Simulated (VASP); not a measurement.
## ZrO2: what moves the LDA gap besides the functional

Aim: test what besides the functional moves the gap of ZrO2. The starting structure is a measured crystal structure from the Crystallography Open Database. The atoms were first relaxed with LDA in that cell, in a run that isn't shown, and the relaxed structure is the one below.

Calculated with VASP 6.6.1; Kohn-Sham DFT with plane waves and PAW; LDA.

**1. Starting point**

The structure is tetragonal, space group P4_2/nmc (No. 137). Conventional cell: a = 3.612 Å, b = 3.612 Å, c = 5.212 Å, α = 90.00°, β = 90.00°, γ = 90.00°. Nearest to Zr lie 8 O at 2.08 to 2.40 Å. O has 4 Zr at 2.08 to 2.40 Å nearest. Farther neighbours and most contacts between anions are not listed.

**2. Reference bands**

File INCAR:

```
SYSTEM = ZrO2
PREC = Accurate
ENCUT = 460
EDIFF = 1E-06
NELM = 100
ISMEAR = 0
SIGMA = 0.03
LREAL = .FALSE.
ALGO = Normal
GGA = CA
NBANDS = 40
LASPH = .TRUE.
LORBIT = 11
LWAVE = .FALSE.
LCHARG = .FALSE.
KPAR = 8
```

File POSCAR:

```
ZrO2
1.0
    3.6120000000      0.0000000000      0.0000000000
    0.0000000000      3.6120000000      0.0000000000
    0.0000000000      0.0000000000      5.2120000000
Zr O
2 4
Direct
    0.5000000000      0.5000000000      0.5000000000
    0.0000000000      0.0000000000      0.0000000000
    0.5000000000      0.0000000000      0.8028184351
    0.5000000000      0.0000000000      0.3028184351
    0.0000000000      0.5000000000      0.6971815649
    0.0000000000      0.5000000000      0.1971815649
```

File KPOINTS:

```
Automatic mesh
0
Gamma
6 6 4
0 0 0
```

File KPOINTS_OPT:

```
Line mode
8
Line-mode
Reciprocal
  0.00000000   0.00000000   0.00000000 GAMMA
  0.00000000   0.50000000   0.00000000 X

  0.00000000   0.50000000   0.00000000 X
  0.50000000   0.50000000   0.00000000 M

  0.50000000   0.50000000   0.00000000 M
  0.00000000   0.00000000   0.00000000 GAMMA

  0.00000000   0.00000000   0.00000000 GAMMA
  0.00000000   0.00000000   0.50000000 Z

  0.00000000   0.00000000   0.50000000 Z
  0.00000000   0.50000000   0.50000000 R

  0.00000000   0.50000000   0.50000000 R
  0.50000000   0.50000000   0.50000000 A

  0.50000000   0.50000000   0.50000000 A
  0.00000000   0.00000000   0.50000000 Z

  0.00000000   0.50000000   0.00000000 X
  0.00000000   0.50000000   0.50000000 R

  0.50000000   0.50000000   0.00000000 M
  0.50000000   0.50000000   0.50000000 A
```

Potentials, in the order of the species: Zr_sv and O (LDA family, release 64).

Launch:

```
$ mpirun -np 8 vasp_std
```

Output:

```text
[banner, memory and clock lines left out]
running    8 mpi-ranks, on    1 nodes
 distrk:  each k-point on    1 cores,    8 groups
 distr:  one band on    1 cores,    1 groups

 POSCAR found type information on POSCAR ZrO
 POSCAR found :  2 types and       6 ions
|                                                                             |
|           W    W    AA    RRRRR   N    N  II  N    N   GGGG   !!!           |
|           W    W   A  A   R    R  NN   N  II  NN   N  G    G  !!!           |
|           W    W  A    A  R    R  N N  N  II  N N  N  G       !!!           |
|           W WW W  AAAAAA  RRRRR   N  N N  II  N  N N  G  GGG   !            |
|           WW  WW  A    A  R   R   N   NN  II  N   NN  G    G                |
|           W    W  A    A  R    R  N    N  II  N    N   GGGG   !!!           |
|                                                                             |
|     For optimal performance we recommend to set                             |
|       NCORE = 2 up to number-of-cores-per-socket                            |
|     NCORE specifies how many cores store one orbital (NPAR=cpu/NCORE).      |
|     This setting can greatly improve the performance of VASP for DFT.       |
|     The default, NCORE=1 might be grossly inefficient on modern             |
|     multi-core architectures or massively parallel machines. Do your        |
|     Unfortunately you need to use the default for GW and RPA                |
|     calculations (for HF NCORE is supported but not extensively tested      |
|     yet).                                                                   |
|                                                                             |

 LDA part: xc-table for (Slater(with rela. corr.)+CA(PZ))
 , standard interpolation
 POSCAR, INCAR and KPOINTS ok, starting setup
 FFT: planning ... GRIDC
 FFT: planning ... GRID_SOFT
 FFT: planning ... GRID
 WAVECAR not read
 entering main loop
       N       E                     dE             d eps       ncg     rms          rms(c)
DAV:   1     0.357009235523E+03    0.35701E+03   -0.24586E+04  2400   0.112E+03
DAV:   2    -0.498510719020E+02   -0.40686E+03   -0.38496E+03  2784   0.335E+02
DAV:   3    -0.736718452939E+02   -0.23821E+02   -0.23570E+02  3504   0.748E+01
DAV:   4    -0.746823218990E+02   -0.10105E+01   -0.10072E+01  3264   0.122E+01
DAV:   5    -0.746941107734E+02   -0.11789E-01   -0.11788E-01  3104   0.133E+00    0.365E+01
DAV:   6    -0.631082275419E+02    0.11586E+02   -0.27118E+01  2800   0.368E+01    0.121E+01
DAV:   7    -0.628907996653E+02    0.21743E+00   -0.23570E+00  2888   0.837E+00    0.109E+01
DAV:   8    -0.629309636472E+02   -0.40164E-01   -0.13981E+00  2760   0.727E+00    0.100E+01
DAV:   9    -0.627509847609E+02    0.17998E+00   -0.42304E-01  2680   0.393E+00    0.440E-01
DAV:  10    -0.627519177685E+02   -0.93301E-03   -0.15191E-02  2864   0.821E-01    0.892E-01
DAV:  11    -0.627506951027E+02    0.12227E-02   -0.35180E-03  2744   0.417E-01    0.756E-02
DAV:  12    -0.627506876588E+02    0.74440E-05   -0.10024E-04  2936   0.538E-02    0.359E-02
DAV:  13    -0.627506893394E+02   -0.16807E-05   -0.88642E-06  3120   0.164E-02    0.369E-03
DAV:  14    -0.627506892834E+02    0.55990E-07   -0.10151E-06  1944   0.649E-03
   1 F= -.62750689E+02 E0= -.62750689E+02  d E =-.986086E-38
 Start KPOINTS_OPT (optional k-point list driver)
k-point batch [1-30\72]
       N       E                     dE             ncg
DAV:   1     0.111764634145E+04   -0.24751E+05     2400
DAV:   2    -0.108262602867E+05   -0.11944E+05     2744
DAV:   3    -0.115483811350E+05   -0.72212E+03     3776
DAV:   4    -0.115775089320E+05   -0.29128E+02     3144
DAV:   5    -0.115779944094E+05   -0.48548E+00     3168
DAV:   6    -0.115779975294E+05   -0.31200E-02     2984
DAV:   7    -0.115779975795E+05   -0.50082E-04     3032
DAV:   8    -0.115779975806E+05   -0.10798E-05     1888
DAV:   9    -0.115779975807E+05   -0.86511E-07     1784
[...]
k-point batch [61-72\72]
       N       E                     dE             ncg
DAV:   1     0.257365084279E+05   -0.19548E+05      960
DAV:   2     0.210308421892E+05   -0.47057E+04     1104
DAV:   3     0.207447406757E+05   -0.28610E+03     1456
DAV:   4     0.207329370147E+05   -0.11804E+02     1336
DAV:   5     0.207327272843E+05   -0.20973E+00     1192
DAV:   6     0.207327259676E+05   -0.13167E-02     1184
DAV:   7     0.207327259374E+05   -0.30241E-04     1168
DAV:   8     0.207327259366E+05   -0.71911E-06      848
```

Wall time 21 s (8 MPI ranks of Intel Xeon Platinum 8259CL at 2.50GHz (Skylake/Cascade Lake), shared host); peak memory 1.8 GiB; 2.5 min of CPU time.

The logs omit lines about the potential files and the build; timing stands in the text.

OUTCAR, selected parts (step 2):

```text
ion  position               nearest neighbor table
   1  0.500  0.500  0.500-   4 2.08   5 2.08   4 2.08   5 2.08   3 2.40   3 2.40   6 2.40   6 2.40
                             2 3.65   2 3.65   2 3.65   2 3.65   2 3.65   2 3.65   2 3.65   2 3.65
   2  0.000  0.000  0.000-   3 2.08   6 2.08   6 2.08   3 2.08   5 2.40   5 2.40   4 2.40   4 2.40
                             1 3.65   1 3.65   1 3.65   1 3.65   1 3.65   1 3.65   1 3.65   1 3.65
   3  0.500  0.000  0.803-   2 2.08   2 2.08   1 2.40   1 2.40
   4  0.500  0.000  0.303-   1 2.08   1 2.08   2 2.40   2 2.40
   5  0.000  0.500  0.697-   1 2.08   1 2.08   2 2.40   2 2.40
   6  0.000  0.500  0.197-   2 2.08   2 2.08   1 2.40   1 2.40

  LATTYP: Found a simple tetragonal cell.
 ALAT       =     3.6120000000
 C/A-ratio  =     1.4429678848

 Subroutine GETGRP returns: Found 16 space group operations
 (whereof  8 operations were pure point group operations)

The static configuration has the point symmetry D_2d.
 The point group associated with its full space group is D_4h.

 Found     30 irreducible k-points:

   k-points           NKPTS =     30   k-points in BZ     NKDIM =     30   number of bands    NBANDS=     40

   dimension x,y,z NGX =    28 NGY =   28 NGZ =   36
   dimension x,y,z NGXF=    56 NGYF=   56 NGZF=   72

   ENCUT  =  460.0 eV  33.81 Ry    5.81 a.u.   6.32  6.32  9.11*2*pi/ulx,y,z

   NELECT =      48.0000    total number of electrons

 k-points in reciprocal lattice and weights: Automatic mesh
   0.00000000  0.00000000  0.00000000       0.007
   0.16666667  0.00000000  0.00000000       0.028
   0.33333333  0.00000000  0.00000000       0.028
   0.50000000  0.00000000  0.00000000       0.014
   0.16666667  0.16666667  0.00000000       0.028
   0.33333333  0.16666667  0.00000000       0.056
   0.50000000  0.16666667  0.00000000       0.028
   0.33333333  0.33333333  0.00000000       0.028
   0.50000000  0.33333333  0.00000000       0.028
[...]
0.50000000  0.33333333  0.50000000       0.028
   0.50000000  0.50000000  0.50000000       0.007

 average (electrostatic) potential at core
       1 -76.0055       2 -76.0055       3 -68.2199       4 -68.2199       5 -68.2199
       6 -68.2199

 E-fermi :   6.2549

 k-point     1 :       0.0000    0.0000    0.0000
  band No.  band energies     occupation
    ...
     20       4.6536      2.00000
     21       5.2597      2.00000
     22       5.8400      2.00000
     23       5.8400      2.00000
     24       5.8737      2.00000
     25       9.8690      0.00000
     26      10.3911      0.00000
     27      11.1162      0.00000
     28      11.1995      0.00000
     29      12.5875      0.00000
    ...

 k-point     2 :       0.1667    0.0000    0.0000
  band No.  band energies     occupation
    ...
     20       4.5235      2.00000
     21       5.2416      2.00000
     22       5.3413      2.00000
     23       5.7378      2.00000
     24       5.9323      2.00000
     25      10.3236      0.00000
     26      10.5419      0.00000
     27      11.0203      0.00000
     28      11.1521      0.00000
     29      12.7418      0.00000
    ...

 k-point     3 :       0.3333    0.0000    0.0000
  band No.  band energies     occupation
    ...
     20       4.0128      2.00000
     21       4.4774      2.00000
     22       5.1243      2.00000
     23       5.7284      2.00000
     24       5.9746      2.00000
     25      10.4588      0.00000
     26      10.5704      0.00000
     27      10.9920      0.00000
     28      11.2408      0.00000
     29      12.5020      0.00000
    ...

  Total       -4.2801411     -4.2801411     -3.5469282      0.0000000      0.0000000     -0.0000000
  in kB     -100.8483446   -100.8483446    -83.5724418      0.0000000      0.0000000     -0.0000000
  external PRESSURE =     -95.0897103 kB  Pullay stress =       0.0000000 kB

  energy-cutoff  :      460.00
  volume of cell :       68.00
      direct lattice vectors                 reciprocal lattice vectors
     3.612000000  0.000000000  0.000000000     0.276854928  0.000000000  0.000000000
     0.000000000  3.612000000  0.000000000     0.000000000  0.276854928  0.000000000
     0.000000000  0.000000000  5.212000000     0.000000000  0.000000000  0.191864927

 POSITION                                       TOTAL-FORCE (eV/Angst)
 -----------------------------------------------------------------------------------
      1.80600      1.80600      2.60600         0.000000      0.000000     -0.000000
      0.00000      0.00000      0.00000         0.000000      0.000000     -0.000000
      1.80600      0.00000      4.18429         0.000000      0.000000     -0.003494
      1.80600      0.00000      1.57829         0.000000      0.000000     -0.003494
      0.00000      1.80600      3.63371         0.000000      0.000000      0.003494
      0.00000      1.80600      1.02771        -0.000000     -0.000000      0.003494
 -----------------------------------------------------------------------------------
    total drift:                                0.000000      0.000000      0.000000

  FREE ENERGIE OF THE ION-ELECTRON SYSTEM (eV)
  ---------------------------------------------------
  free  energy   TOTEN  =       -62.7506892834 eV

  energy  without entropy=      -62.7506892834  energy(sigma->0) =      -62.75068928

 total charge
# of ion       s       p       d       tot
------------------------------------------
    1        2.181   6.049   1.395   9.624
    2        2.181   6.049   1.395   9.624
    3        1.561   3.510   0.000   5.070
    4        1.561   3.510   0.000   5.070
    5        1.561   3.510   0.000   5.070
    6        1.561   3.510   0.000   5.070
--------------------------------------------------
tot         10.605  26.136   2.789  39.531

[... 3 further parts left out ...]
```

At this level the cell is under a tension of 9.5 GPa, so at these settings it is away from equilibrium.

The reference gap is 3.859 eV.

**3. Bands with cell and atoms relaxed by LDA**

Against step 2 the input has another starting structure. The cell comes from a relaxation at this level, not shown (64.82 Å³).

INCAR is that of step 2.

File POSCAR:

```
ZrO2
1.0
    3.5609280457      0.0000000000      0.0000000000
    0.0000000000      3.5609280457      0.0000000000
    0.0000000000      0.0000000000      5.1117686401
Zr O
2 4
Direct
    0.5000000000      0.5000000000      0.5000000000
    0.0000000000      0.0000000000      0.0000000000
    0.5000000000      0.0000000000      0.7917066601
    0.5000000000      0.0000000000      0.2917066601
    0.0000000000      0.5000000000      0.7082933399
    0.0000000000      0.5000000000      0.2082933399
```

KPOINTS is that of step 2.

KPOINTS_OPT is that of step 2.

Launch:

```
$ mpirun -np 8 vasp_std
```

Output:

```text
[banner, memory and clock lines left out]
running    8 mpi-ranks, on    1 nodes
[...]
[... a notice as in an earlier step ...]

 LDA part: xc-table for (Slater(with rela. corr.)+CA(PZ))
 , standard interpolation
 POSCAR, INCAR and KPOINTS ok, starting setup
[...]
entering main loop
       N       E                     dE             d eps       ncg     rms          rms(c)
DAV:   1     0.367542358787E+03    0.36754E+03   -0.24622E+04  2400   0.113E+03
DAV:   2    -0.497124686514E+02   -0.41725E+03   -0.39547E+03  2816   0.343E+02
DAV:   3    -0.736773341974E+02   -0.23965E+02   -0.23720E+02  3544   0.754E+01
DAV:   4    -0.747366340986E+02   -0.10593E+01   -0.10562E+01  3312   0.127E+01
[...]
DAV:  11    -0.628356379932E+02    0.89214E-03   -0.24726E-03  2744   0.372E-01    0.866E-02
DAV:  12    -0.628356283297E+02    0.96635E-05   -0.77573E-05  2936   0.488E-02    0.579E-02
DAV:  13    -0.628356289777E+02   -0.64798E-06   -0.83973E-06  3064   0.189E-02
   1 F= -.62835629E+02 E0= -.62835629E+02  d E =-.109710E-10
 Start KPOINTS_OPT (optional k-point list driver)
k-point batch [1-30\72]
       N       E                     dE             ncg
DAV:   1     0.208856422080E+04   -0.25115E+05     2400
DAV:   2    -0.100221930080E+05   -0.12111E+05     2760
DAV:   3    -0.107488950195E+05   -0.72670E+03     3776
DAV:   4    -0.107745017286E+05   -0.25607E+02     3104
DAV:   5    -0.107749243897E+05   -0.42266E+00     3216
DAV:   6    -0.107749279454E+05   -0.35557E-02     2904
DAV:   7    -0.107749280282E+05   -0.82762E-04     3096
DAV:   8    -0.107749280310E+05   -0.27852E-05     1856
DAV:   9    -0.107749280311E+05   -0.14991E-06     1792
[...]
k-point batch [61-72\72]
       N       E                     dE             ncg
DAV:   1     0.268562339303E+05   -0.19199E+05      960
DAV:   2     0.219938537037E+05   -0.48624E+04     1096
DAV:   3     0.216938768060E+05   -0.29998E+03     1480
DAV:   4     0.216846599686E+05   -0.92168E+01     1288
DAV:   5     0.216844643127E+05   -0.19566E+00     1264
DAV:   6     0.216844629659E+05   -0.13467E-02     1176
DAV:   7     0.216844629457E+05   -0.20224E-04     1184
DAV:   8     0.216844629455E+05   -0.23297E-06      824
```

Run time: 20 s. Hardware: 8 MPI ranks; peak memory 1.8 GiB.

Parts of OUTCAR (step 3):

```text
  Total       -0.2753793     -0.2753793     -0.3004471      0.0000000      0.0000000      0.0000000
  in kB       -6.8068194     -6.8068194     -7.4264453      0.0000000      0.0000000      0.0000000
  external PRESSURE =      -7.0133614 kB  Pullay stress =       0.0000000 kB

 POSITION                                       TOTAL-FORCE (eV/Angst)
 -----------------------------------------------------------------------------------
      1.78046      1.78046      2.55588         0.000000     -0.000000      0.000000
      0.00000      0.00000      0.00000        -0.000000      0.000000      0.000000
      1.78046      0.00000      4.04702        -0.000000     -0.000000      0.004927
      1.78046      0.00000      1.49114         0.000000     -0.000000      0.004927
      0.00000      1.78046      3.62063        -0.000000     -0.000000     -0.004927
      0.00000      1.78046      1.06475        -0.000000      0.000000     -0.004927
 -----------------------------------------------------------------------------------
    total drift:                                0.000000      0.000000      0.000000

  FREE ENERGIE OF THE ION-ELECTRON SYSTEM (eV)
  ---------------------------------------------------
  free  energy   TOTEN  =       -62.8356289777 eV

  energy  without entropy=      -62.8356289776  energy(sigma->0) =      -62.83562898

[... 1 part as in an earlier step ...]

[... 2 further parts left out ...]
[key lines of the parts left out:]
E-fermi :   6.7023
```

With cell and atoms relaxed by LDA the gap is 3.931 eV, +0.072 eV from the reference.

**4. Bands with no band path**

Against step 2 the input has no band path (also changed: NBANDS).

INCAR: that of step 3 with these lines changed.

```diff
@@ -10,3 +10,3 @@
 GGA = CA
-NBANDS = 40
+NBANDS = 30
 LASPH = .TRUE.
```

File POSCAR:

```
ZrO2
1.0
    3.6120000000      0.0000000000      0.0000000000
    0.0000000000      3.6120000000      0.0000000000
    0.0000000000      0.0000000000      5.2120000000
Zr O
2 4
Direct
    0.5000000000      0.5000000000      0.5000000000
    0.0000000000      0.0000000000      0.0000000000
    0.5000000000      0.0000000000      0.8028184351
    0.5000000000      0.0000000000      0.3028184351
    0.0000000000      0.5000000000      0.6971815649
    0.0000000000      0.5000000000      0.1971815649
```

KPOINTS is that of step 3.

Launch:

```
$ mpirun -np 8 vasp_std
```

Output:

```text
[... set-up lines as in an earlier step ...]
 entering main loop
       N       E                     dE             d eps       ncg     rms          rms(c)
DAV:   1     0.399215616908E+03    0.39922E+03   -0.25798E+04  1800   0.149E+03
DAV:   2    -0.481256440152E+02   -0.44734E+03   -0.43175E+03  2420   0.415E+02
DAV:   3    -0.734002405928E+02   -0.25275E+02   -0.25159E+02  2634   0.945E+01
DAV:   4    -0.746675717793E+02   -0.12673E+01   -0.12659E+01  2670   0.169E+01
[...]
DAV:  12    -0.627506866535E+02    0.14557E-03   -0.61068E-04  2062   0.163E-01    0.181E-02
DAV:  13    -0.627506891127E+02   -0.24592E-05   -0.35886E-05  2430   0.394E-02    0.819E-03
DAV:  14    -0.627506891715E+02   -0.58799E-07   -0.55934E-07  1310   0.474E-03
   1 F= -.62750689E+02 E0= -.62750689E+02  d E =-.120417E-39
```

The job ended after 7.4 s (8 MPI ranks; peak memory 1.4 GiB; 55 s of CPU time).

OUTCAR, selected parts (step 4):

```text
  Total       -4.2878519     -4.2878519     -3.5545398      0.0000000      0.0000000      0.0000000
  in kB     -101.0300260   -101.0300260    -83.7517844      0.0000000      0.0000000      0.0000000
  external PRESSURE =     -95.2706121 kB  Pullay stress =       0.0000000 kB

 POSITION                                       TOTAL-FORCE (eV/Angst)
 -----------------------------------------------------------------------------------
      1.80600      1.80600      2.60600         0.000000     -0.000000      0.000000
      0.00000      0.00000      0.00000         0.000000     -0.000000      0.000000
      1.80600      0.00000      4.18429        -0.000000     -0.000000     -0.003358
      1.80600      0.00000      1.57829        -0.000000     -0.000000     -0.003358
      0.00000      1.80600      3.63371         0.000000      0.000000      0.003358
      0.00000      1.80600      1.02771         0.000000     -0.000000      0.003358
 -----------------------------------------------------------------------------------
    total drift:                                0.000000      0.000000      0.000000

  FREE ENERGIE OF THE ION-ELECTRON SYSTEM (eV)
  ---------------------------------------------------
  free  energy   TOTEN  =       -62.7506891715 eV

  energy  without entropy=      -62.7506891715  energy(sigma->0) =      -62.75068917

[... 1 part as in an earlier step ...]

[... 2 further parts left out ...]
[key lines of the parts left out:]
E-fermi :   6.2625
```

With no band path the gap is 3.883 eV, +0.023 eV from the reference, read on the mesh alone.

(Part 1 of 2 ends here.)

[Lines on the potential files, build, host, timing and source positions are cut from VASP's logs without a mark.]

[Logs are printed without paths, hosts, clocks, repeated set-up lines and the standing remarks that a program may print on its own settings, such as how far it seeks lower states.]

[Hosts, paths, dates, database ids (printed as entryN), source tags and the programs' standing remarks are cut or masked in the printed files.]
